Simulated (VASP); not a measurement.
# K16HBr15 (a cell with a defect) in VASP: relaxation of the atoms with PBE

Aim: the relaxation of the atoms of K16HBr15 (a cell with a defect) with PBE.

All numbers are computed with VASP 6.6.1; they aren't measurements. Logs are shortened: lines on timing, memory, paths and dates and some standing lists are left out, and cuts for length are marked.

## 1. The cell of the first run

The cell holds a defect, 32 atoms: a = 11.603 Å, b = 11.603 Å, c = 11.603 Å, α = 109.47°, β = 109.47°, γ = 109.47°.

## 2. Relaxation of the atoms, PBE

File INCAR:

```
SYSTEM = K16HBr15
PREC = Accurate
ENCUT = 520
EDIFF = 1E-6
ISMEAR = -1
SIGMA = 0.01
LREAL = Auto
LASPH = .True.
NELM = 80
ALGO = Normal
ISIF = 2
LWAVE = .False.
LCHARG = .False.
GGA = PE
IBRION = 2
NSW = 100
EDIFFG = -0.02
KPAR = 2
NCORE = 4
```

File KPOINTS:

```
Automatic mesh
0
Gamma
  2 2 2
  0.5 0.5 0.5
```

File POSCAR:

```
K16HBr15
1.0
   -6.6992503600      6.6992503600      6.6992503600
    6.6992503600     -6.6992503600      6.6992503600
    6.6992503600      6.6992503600     -6.6992503600
K Br H
16 15 1
Direct
    0.0000000000      0.0000000000      0.0000000000
    0.0000000000      0.2500000000      0.7500000000
    0.0000000000      0.5000000000      0.5000000000
    0.0000000000      0.7500000000      0.2500000000
    0.2500000000      0.0000000000      0.7500000000
    0.2500000000      0.2500000000      0.5000000000
    0.2500000000      0.5000000000      0.2500000000
    0.2500000000      0.7500000000      0.0000000000
    0.5000000000      0.0000000000      0.5000000000
    0.5000000000      0.2500000000      0.2500000000
    0.5000000000      0.5000000000      0.0000000000
    0.5000000000      0.7500000000      0.7500000000
    0.7500000000      0.0000000000      0.2500000000
    0.7500000000      0.2500000000      0.0000000000
    0.7500000000      0.5000000000      0.7500000000
    0.7500000000      0.7500000000      0.5000000000
    0.0000000000      0.0000000000      0.5000000000
    0.0000000000      0.2500000000      0.2500000000
    0.0000000000      0.5000000000      0.0000000000
    0.0000000000      0.7500000000      0.7500000000
    0.2500000000      0.0000000000      0.2500000000
    0.2500000000      0.2500000000      0.0000000000
    0.2500000000      0.5000000000      0.7500000000
    0.2500000000      0.7500000000      0.5000000000
    0.5000000000      0.0000000000      0.0000000000
    0.5000000000      0.2500000000      0.7500000000
    0.5000000000      0.7500000000      0.2500000000
    0.7500000000      0.0000000000      0.7500000000
    0.7500000000      0.2500000000      0.5000000000
    0.7500000000      0.5000000000      0.2500000000
    0.7500000000      0.7500000000      0.0000000000
    0.5000000000      0.5000000000      0.5000000000
```

Potentials or basis: VASP PAW PBE potentials, release 64 (K_sv, Br, H).

On the command line:

```sh
> cat potpaw_PBE.64/K_sv/POTCAR potpaw_PBE.64/Br/POTCAR potpaw_PBE.64/H/POTCAR > POTCAR
> mpirun -np 8 vasp_std > vasp.out
```

OUTCAR:

```text
SYSTEM = K16HBr15
   PREC = Accurate
   ENCUT = 520
   EDIFF = 1E-6
   ISMEAR = -1
   LREAL = Auto
   LASPH = .True.
   NELM = 80
   ISIF = 2
   GGA = PE
   IBRION = 2
   NSW = 100
   EDIFFG = -0.02

 ion  position               nearest neighbor table
   1  0.000  0.000  0.000-
   2  0.000  0.250  0.750-
   3  0.000  0.500  0.500-
   4  0.000  0.750  0.250-
   5  0.250  0.000  0.750-
   6  0.250  0.250  0.500-
[... 24 lines left out ...]
  31  0.750  0.750  0.000-
  32  0.500  0.500  0.500-

  LATTYP: Found a body centered cubic cell.
 ALAT       =    13.3985007200

  Lattice vectors:

 A1 = (  -6.6992503600,   6.6992503600,   6.6992503600)
 A2 = (   6.6992503600,  -6.6992503600,   6.6992503600)
 A3 = (   6.6992503600,   6.6992503600,  -6.6992503600)

Analysis of symmetry for initial positions (statically):
=====================================================================
 Subroutine PRICEL returns:
 Original cell was already a primitive cell.

 Routine SETGRP: Setting up the symmetry group for a
 body centered cubic supercell.

 Subroutine GETGRP returns: Found 48 space group operations
 (whereof 12 operations were pure point group operations)
 out of a pool of 48 trial point group operations.

The static configuration has the point symmetry D_3d.
 The point group associated with its full space group is O_h .

Analysis of symmetry for dynamics (positions and initial velocities):
=====================================================================
 Subroutine PRICEL returns:
 Original cell was already a primitive cell.

 Routine SETGRP: Setting up the symmetry group for a
 body centered cubic supercell.

 Subroutine GETGRP returns: Found 48 space group operations
 (whereof 12 operations were pure point group operations)
 out of a pool of 48 trial point group operations.

The dynamic configuration has the point symmetry D_3d.
 The point group associated with its full space group is O_h .

 Subroutine INISYM returns: Found 48 space group operations
 (whereof 12 operations are pure point group operations),
 and found     1 'primitive' translations

----------------------------------------------------------------------------------------

                                     Primitive cell

  volume of cell :    1202.6482

  direct lattice vectors                    reciprocal lattice vectors
    -6.699250360  6.699250360  6.699250360     0.000000000  0.074635216  0.074635216
     6.699250360 -6.699250360  6.699250360     0.074635216  0.000000000  0.074635216
     6.699250360  6.699250360 -6.699250360     0.074635216  0.074635216  0.000000000

  length of vectors
    11.603441996 11.603441996 11.603441996     0.105550135  0.105550135  0.105550135

  position of ions in fractional coordinates (direct lattice)
     0.000000000  0.000000000  0.000000000
     0.000000000  0.250000000  0.750000000
     0.000000000  0.500000000  0.500000000
     0.000000000  0.750000000  0.250000000
     0.250000000  0.000000000  0.750000000
     0.250000000  0.250000000  0.500000000
[... 24 lines left out ...]
     0.750000000  0.750000000  0.000000000
     0.500000000  0.500000000  0.500000000

  ion indices of the primitive-cell ions
   primitive index   ion index
                 1           1
                 2           2
                 3           3
                 4           4
                 5           5
                 6           6
[... 24 lines left out ...]
                31          31
                32          32

----------------------------------------------------------------------------------------

 KPOINTS: Automatic mesh

Automatic generation of k-mesh.
 Grid dimensions read from file:
 generate k-points for:    2    2    2

 Generating k-lattice:

  Cartesian coordinates                     Fractional coordinates (reciprocal lattice)
     0.000000000  0.037317608  0.037317608     0.500000000  0.000000000  0.000000000
     0.037317608  0.000000000  0.037317608     0.000000000  0.500000000  0.000000000
     0.037317608  0.037317608  0.000000000     0.000000000  0.000000000  0.500000000

  Length of vectors
     0.052775068  0.052775068  0.052775068

  Shift w.r.t. Gamma in fractional coordinates (k-lattice)
     0.500000000  0.500000000  0.500000000

 Subroutine IBZKPT returns following result:
 ===========================================

 Found      2 irreducible k-points:

 Following reciprocal coordinates:
            Coordinates               Weight
  0.250000  0.250000  0.250000      2.000000
 -0.250000  0.250000  0.250000      6.000000
   k-points           NKPTS =      2   k-points in BZ     NKDIM =      2   number of bands    NBANDS=    150
   number of dos      NEDOS =    301   number of ions     NIONS =     32
   total plane-waves  NPLWV = 729000
   dimension x,y,z NGX =    90 NGY =   90 NGZ =   90
   dimension x,y,z NGXF=   180 NGYF=  180 NGZF=  180
   ions per type =              16  15   1
   NGX,Y,Z   is equivalent  to a cutoff of  12.89, 12.89, 12.89 a.u.
   NGXF,Y,Z  is equivalent  to a cutoff of  25.79, 25.79, 25.79 a.u.
 SYSTEM =  K16HBr15
   PREC   = accura    normal or accurate (medium, high low for compatibility)
   ISTART =      0    job   : 0-new  1-cont  2-samecut
   ICHARG =      2    charge: 1-file 2-atom 10-const
   ISPIN  =      1    spin polarized calculation?
   LNONCOLLINEAR =      F non collinear calculations
   LSORBIT =      F    spin-orbit coupling
   LASPH  =      T    aspherical Exc in radial PAW
   ENCUT  =  520.0 eV  38.22 Ry    6.18 a.u.  21.57 21.57 21.57*2*pi/ulx,y,z
   NELM   =     80;   NELMIN=  2; NELMDL= -5     # of ELM steps
   EDIFF  = 0.1E-05   stopping-criterion for ELM
   LREAL  =      T    real-space projection
   EDIFFG = -.2E-01   stopping-criterion for IOM
   NSW    =    100    number of steps for IOM
   IBRION =      2    ionic relax: 0-MD 1-quasi-New 2-CG
   NFREE  =      1    steps in history (QN), initial steepest desc. (CG)
   ISIF   =      2    stress and relaxation
   ISYM   =      2    0-nonsym 1-usesym 2-fastsym
   POTIM  = 0.5000    time-step for ionic-motion
   TEBEG  =    0.0;   TEEND  =   0.0 temperature during run
   PSTRESS=    0.0 pullay stress
   NELECT =     250.0000    total number of electrons
   NUPDOWN=      -1.0000    fix difference up-down
   EMIN   =  10.00;   EMAX   =-10.00  energy-range for DOS
   EFERMI =   0.00;   METHOD = LEGACY
   ISMEAR =    -1;   SIGMA  =   0.01  broadening in eV -4-tet -1-fermi 0-gaus
   EFERMI_NEDOS =   21; number of points for ismear=-14 and -15
   IALGO  =     38    algorithm
   IMIX   =      4    mixing-type and parameters
     AMIX     =   0.40;   BMIX     =  1.00
     AMIX_MAG =   1.60;   BMIX_MAG =  1.00
  volume/ion in A,a.u.               =      37.58       253.62
  Fermi-wavevector in a.u.,A,eV,Ry     =   0.969785  1.832627 12.796037  0.940482
  Thomas-Fermi vector in A             =   2.099866
   LORBIT       =      0    0 simple, 1 ext, 2 COOP (PROOUT), +10 PAW based schemes
   GGA     = PE    functional components
   LHFCALC =     F    Hartree Fock is set to
   AEXX    =    0.0000 exact exchange contribution
   IVDW    =     0    specifies the selected vdW correction
   LEPSILON=     F    determine dielectric tensor
   LRPA    =     F    only Hartree local field effects (RPA)
 conjugate gradient relaxation of ions
 non-spin polarized calculation
  energy-cutoff  :      520.00
  volume of cell :     1202.65
 maximum number of plane-waves:     32413
 NGX is ok and might be reduce to    90
   NGX = 43   NGY = 43   NGZ = 43

--------------------------------------- Ionic step        1  -------------------------------------------

 number of electron     249.9999962 magnetization

 Free energy of the ion-electron system (eV)
  ---------------------------------------------------
  ext. energy  EPLUGINS =         0.00000000
  ---------------------------------------------------
  free energy    TOTEN  =       -97.84078155 eV

  energy without entropy =      -97.84078155  energy(sigma->0) =      -97.84078155

------------------------ aborting loop because EDIFF is reached ----------------------------------------

  FORCE on cell =-STRESS in cart. coord.  units (eV):
  Direction    XX          YY          ZZ          XY          YZ          ZX
  --------------------------------------------------------------------------------------
  -------------------------------------------------------------------------------------
  Total       -0.8503561     -0.8503561     -0.8503561      0.0000000      0.0000000     -0.0000000
  in kB       -1.1328510     -1.1328510     -1.1328510      0.0000000      0.0000000     -0.0000000
  external PRESSURE =      -1.1328510 kB  Pullay stress =       0.0000000 kB
[... 117 lines left out ...]
  energy  without entropy=      -97.8503049062  energy(sigma->0) =      -97.85030491

--------------------------------------- Ionic step        3  -------------------------------------------

 number of electron     249.9999962 magnetization

 E-fermi :   0.0101     XC(G=0):  -7.0984

 val. band max:       -0.3393575009   @ k =   0.2500   0.2500   0.2500
 cond. band min:       2.7803833252   @ k =  -0.2500   0.2500   0.2500
 fundamental gap:      3.1197408260
 Fermi energy:         0.0101041887

 k-point     1 :       0.2500    0.2500    0.2500
  band No.  band energies     occupation
      1     -29.9777      2.00000
      2     -29.9763      2.00000
      3     -29.9763      2.00000
      4     -29.9763      2.00000
      5     -29.9755      2.00000
      6     -29.9755      2.00000
[... 129 lines left out ...]
    136       4.5764      0.00000
    137       4.5764      0.00000

 k-point     2 :      -0.2500    0.2500    0.2500
  band No.  band energies     occupation
      1     -29.9777      2.00000
      2     -29.9763      2.00000
      3     -29.9762      2.00000
      4     -29.9762      2.00000
      5     -29.9755      2.00000
      6     -29.9755      2.00000
[... 129 lines left out ...]
    136       4.4814      0.00000
    137       4.5440      0.00000
 [bands above 137 left out]

------------------------ aborting loop because EDIFF is reached ----------------------------------------

  FORCE on cell =-STRESS in cart. coord.  units (eV):
  Direction    XX          YY          ZZ          XY          YZ          ZX
  --------------------------------------------------------------------------------------
  -------------------------------------------------------------------------------------
  Total       -1.0026708     -1.0026708     -1.0026708     -0.0000000     -0.0000000     -0.0000000
  in kB       -1.3357658     -1.3357658     -1.3357658     -0.0000000     -0.0000000     -0.0000000
  external PRESSURE =      -1.3357658 kB  Pullay stress =       0.0000000 kB
[... 315 lines left out ...]
  energy  without entropy=      -97.9192732793  energy(sigma->0) =      -97.91927328

--------------------------------------- Ionic step        8  -------------------------------------------

 number of electron     249.9999987 magnetization

 Free energy of the ion-electron system (eV)
  ---------------------------------------------------
  ext. energy  EPLUGINS =         0.00000000
  ---------------------------------------------------
  free energy    TOTEN  =       -97.92162711 eV

  energy without entropy =      -97.92162711  energy(sigma->0) =      -97.92162711

 E-fermi :  -0.3334     XC(G=0):  -7.0991

 val. band max:       -0.6498377814   @ k =   0.2500   0.2500   0.2500
 cond. band min:       2.7785537612   @ k =  -0.2500   0.2500   0.2500
 fundamental gap:      3.4283915426
 Fermi energy:        -0.3333706492

 k-point     1 :       0.2500    0.2500    0.2500
  band No.  band energies     occupation
      1     -30.0026      2.00000
      2     -30.0003      2.00000
      3     -30.0003      2.00000
      4     -30.0003      2.00000
      5     -29.9992      2.00000
      6     -29.9992      2.00000
[... 129 lines left out ...]
    136       4.6111      0.00000
    137       4.6111      0.00000

 k-point     2 :      -0.2500    0.2500    0.2500
  band No.  band energies     occupation
      1     -30.0026      2.00000
      2     -30.0003      2.00000
      3     -30.0003      2.00000
      4     -30.0003      2.00000
      5     -29.9992      2.00000
      6     -29.9992      2.00000
[... 129 lines left out ...]
    136       4.4679      0.00000
    137       4.5500      0.00000
 [bands above 137 left out]

------------------------ aborting loop because EDIFF is reached ----------------------------------------

  FORCE on cell =-STRESS in cart. coord.  units (eV):
  Direction    XX          YY          ZZ          XY          YZ          ZX
  --------------------------------------------------------------------------------------
  -------------------------------------------------------------------------------------
  Total       -1.2496247     -1.2496247     -1.2496247      0.0000000      0.0000000     -0.0000000
  in kB       -1.6647598     -1.6647598     -1.6647598      0.0000000      0.0000000     -0.0000000
  external PRESSURE =      -1.6647598 kB  Pullay stress =       0.0000000 kB
[... 47 lines left out ...]
  FREE ENERGIE OF THE ION-ELECTRON SYSTEM (eV)
  ---------------------------------------------------
  free  energy   TOTEN  =       -97.9216271110 eV

  energy  without entropy=      -97.9216271110  energy(sigma->0) =      -97.92162711

 reached required accuracy - stopping structural energy minimisation
```

Wall time 19 min (8 MPI ranks of Intel Xeon Platinum 8259CL at 2.50GHz (Skylake/Cascade Lake), shared host); peak memory 0.6 GiB.

What came out:

```
Free energy                  : -97.9216 eV
Energy gained by relaxing    : 2.5 meV/atom
Ionic steps                  : 8
Pressure after relaxing      : -0.2 GPa
Largest force after relaxing : 0.009 eV/Å
Band gap on the k mesh       : 3.43 eV
```

Forces on the atoms (eV/Å):
```
K    0.000  0.000  0.000
K    0.000  0.000  0.000
K    0.000  0.000  0.000
K    0.000  0.000  0.000
K    0.000  0.000  0.000
K    0.000  0.000  0.005
K    0.000  0.005  0.000
K    0.000  0.000  0.000
K    0.000  0.000  0.000
K    0.005  0.000  0.000
K    0.000  0.000  0.000
K   -0.005  0.000  0.000
K    0.000  0.000  0.000
K    0.000  0.000  0.000
K    0.000 -0.005  0.000
K    0.000  0.000 -0.005
Br   0.000  0.000  0.000
Br   0.000  0.006  0.006
Br   0.000  0.000  0.000
Br   0.000 -0.006 -0.006
Br   0.006  0.000  0.006
Br   0.006  0.006  0.000
Br  -0.006  0.000  0.006
Br  -0.006  0.006  0.000
Br   0.000  0.000  0.000
Br   0.000 -0.006  0.006
Br   0.000  0.006 -0.006
Br  -0.006  0.000 -0.006
Br   0.006 -0.006  0.000
Br   0.006  0.000 -0.006
Br  -0.006 -0.006  0.000
H    0.000  0.000  0.000
```

Step by step:
| step | energy change (eV) | largest force (eV/Å) | pressure (GPa) |
| --- | --- | --- | --- |
| 1 | 0.0000 | 0.1836 | -0.11 |
| 2 | -0.0095 | 0.1748 | -0.12 |
| 3 | -0.0342 | 0.1402 | -0.13 |
| 4 | -0.0657 | 0.0625 | -0.15 |
| 5 | -0.0627 | 0.0799 | -0.19 |
| 6 | -0.0750 | 0.0450 | -0.18 |
| 7 | -0.0785 | 0.0273 | -0.18 |
| 8 | -0.0808 | 0.0092 | -0.17 |

Final structure:
```yaml
crystal:
  lattice:
    - [-6.69925, 6.69925, 6.69925]
    - [6.69925, -6.69925, 6.69925]
    - [6.69925, 6.69925, -6.69925]
  atoms:
    - { symbol: K, position: [0.00000, 0.00000, 0.00000] }
    - { symbol: K, position: [0.00000, 0.25000, 0.75000] }
    - { symbol: K, position: [0.00000, 0.50000, 0.50000] }
    - { symbol: K, position: [0.00000, 0.75000, 0.25000] }
    - { symbol: K, position: [0.25000, 0.00000, 0.75000] }
    - { symbol: K, position: [0.26090, 0.26090, 0.50000] }
    - { symbol: K, position: [0.26090, 0.50000, 0.26090] }
    - { symbol: K, position: [0.25000, 0.75000, 0.00000] }
    - { symbol: K, position: [0.50000, 0.00000, 0.50000] }
    - { symbol: K, position: [0.50000, 0.26090, 0.26090] }
    - { symbol: K, position: [0.50000, 0.50000, 0.00000] }
    - { symbol: K, position: [0.50000, 0.73910, 0.73910] }
    - { symbol: K, position: [0.75000, 0.00000, 0.25000] }
    - { symbol: K, position: [0.75000, 0.25000, 0.00000] }
    - { symbol: K, position: [0.73910, 0.50000, 0.73910] }
    - { symbol: K, position: [0.73910, 0.73910, 0.50000] }
    - { symbol: Br, position: [0.00000, 0.00000, 0.50000] }
    - { symbol: Br, position: [0.00248, 0.25124, 0.25124] }
    - { symbol: Br, position: [0.00000, 0.50000, 0.00000] }
    - { symbol: Br, position: [0.99752, 0.74876, 0.74876] }
    - { symbol: Br, position: [0.25124, 0.00248, 0.25124] }
    - { symbol: Br, position: [0.25124, 0.25124, 0.00248] }
    - { symbol: Br, position: [0.25124, 0.50000, 0.74876] }
    - { symbol: Br, position: [0.25124, 0.74876, 0.50000] }
    - { symbol: Br, position: [0.50000, 0.00000, 0.00000] }
    - { symbol: Br, position: [0.50000, 0.25124, 0.74876] }
    - { symbol: Br, position: [0.50000, 0.74876, 0.25124] }
    - { symbol: Br, position: [0.74876, 0.99752, 0.74876] }
    - { symbol: Br, position: [0.74876, 0.25124, 0.50000] }
    - { symbol: Br, position: [0.74876, 0.50000, 0.25124] }
    - { symbol: Br, position: [0.74876, 0.74876, 0.99752] }
    - { symbol: H, position: [0.50000, 0.50000, 0.50000] }
```
